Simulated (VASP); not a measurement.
Input of a VASP 6.6.1 run:

INCAR

```
ALGO = Normal ; EDIFF = 1E-7
ENCUT = 520 ; GGA = PE
ISIF = 2 ; ISMEAR = -1
LASPH = T ; LCHARG = F
LREAL = F ; LWAVE = F
NBANDS = 26 ; NELM = 80
PREC = Accurate ; SIGMA = 0.05
```

Contents of KPOINTS:

```
k-points
0
Gamma
  7 7 7
```

File POSCAR:

```
SiAu3
1.0
    0.0000000000      3.2857340000      3.2857340000
    3.2857340000      0.0000000000      3.2857340000
    3.2857340000      3.2857340000      0.0000000000
Au Si
3 1
Direct
    0.5166880000      0.4895830000      0.4959030000
    0.7426980000      0.7636060000      0.7530580000
    0.2601900000      0.2449690000      0.2414040000
    0.0028650000      0.0177680000     -0.0143620000
```

Potentials or basis: VASP PAW PBE potentials, release 64 (Au, Si).

The run is started by

```console
$ cat potpaw_PBE.64/Au/POTCAR potpaw_PBE.64/Si/POTCAR > POTCAR
$ mpirun -np 1 vasp_std > vasp.out
```

Q: What does it give for the pressure?

A: -0.9 GPa.

Q: Estimate the largest force.

A: 0.464 eV/Å.

Q: What does it give for the band gap on the k mesh?

A: None (metal or under the smearing width).

Stress tensor (GPa, compression positive):
```
-0.89 -0.21  0.25
-0.21 -0.90 -1.22
 0.25 -1.22 -0.83
```

The run has no spin-orbit coupling, so splittings on Au are missing.

Time and hardware: the PBE single point behind this (4 atoms in its input) took 4 min of wall time on one MPI rank of Intel Xeon Platinum 8375C (Ice Lake). The host was shared, so the time is rough.
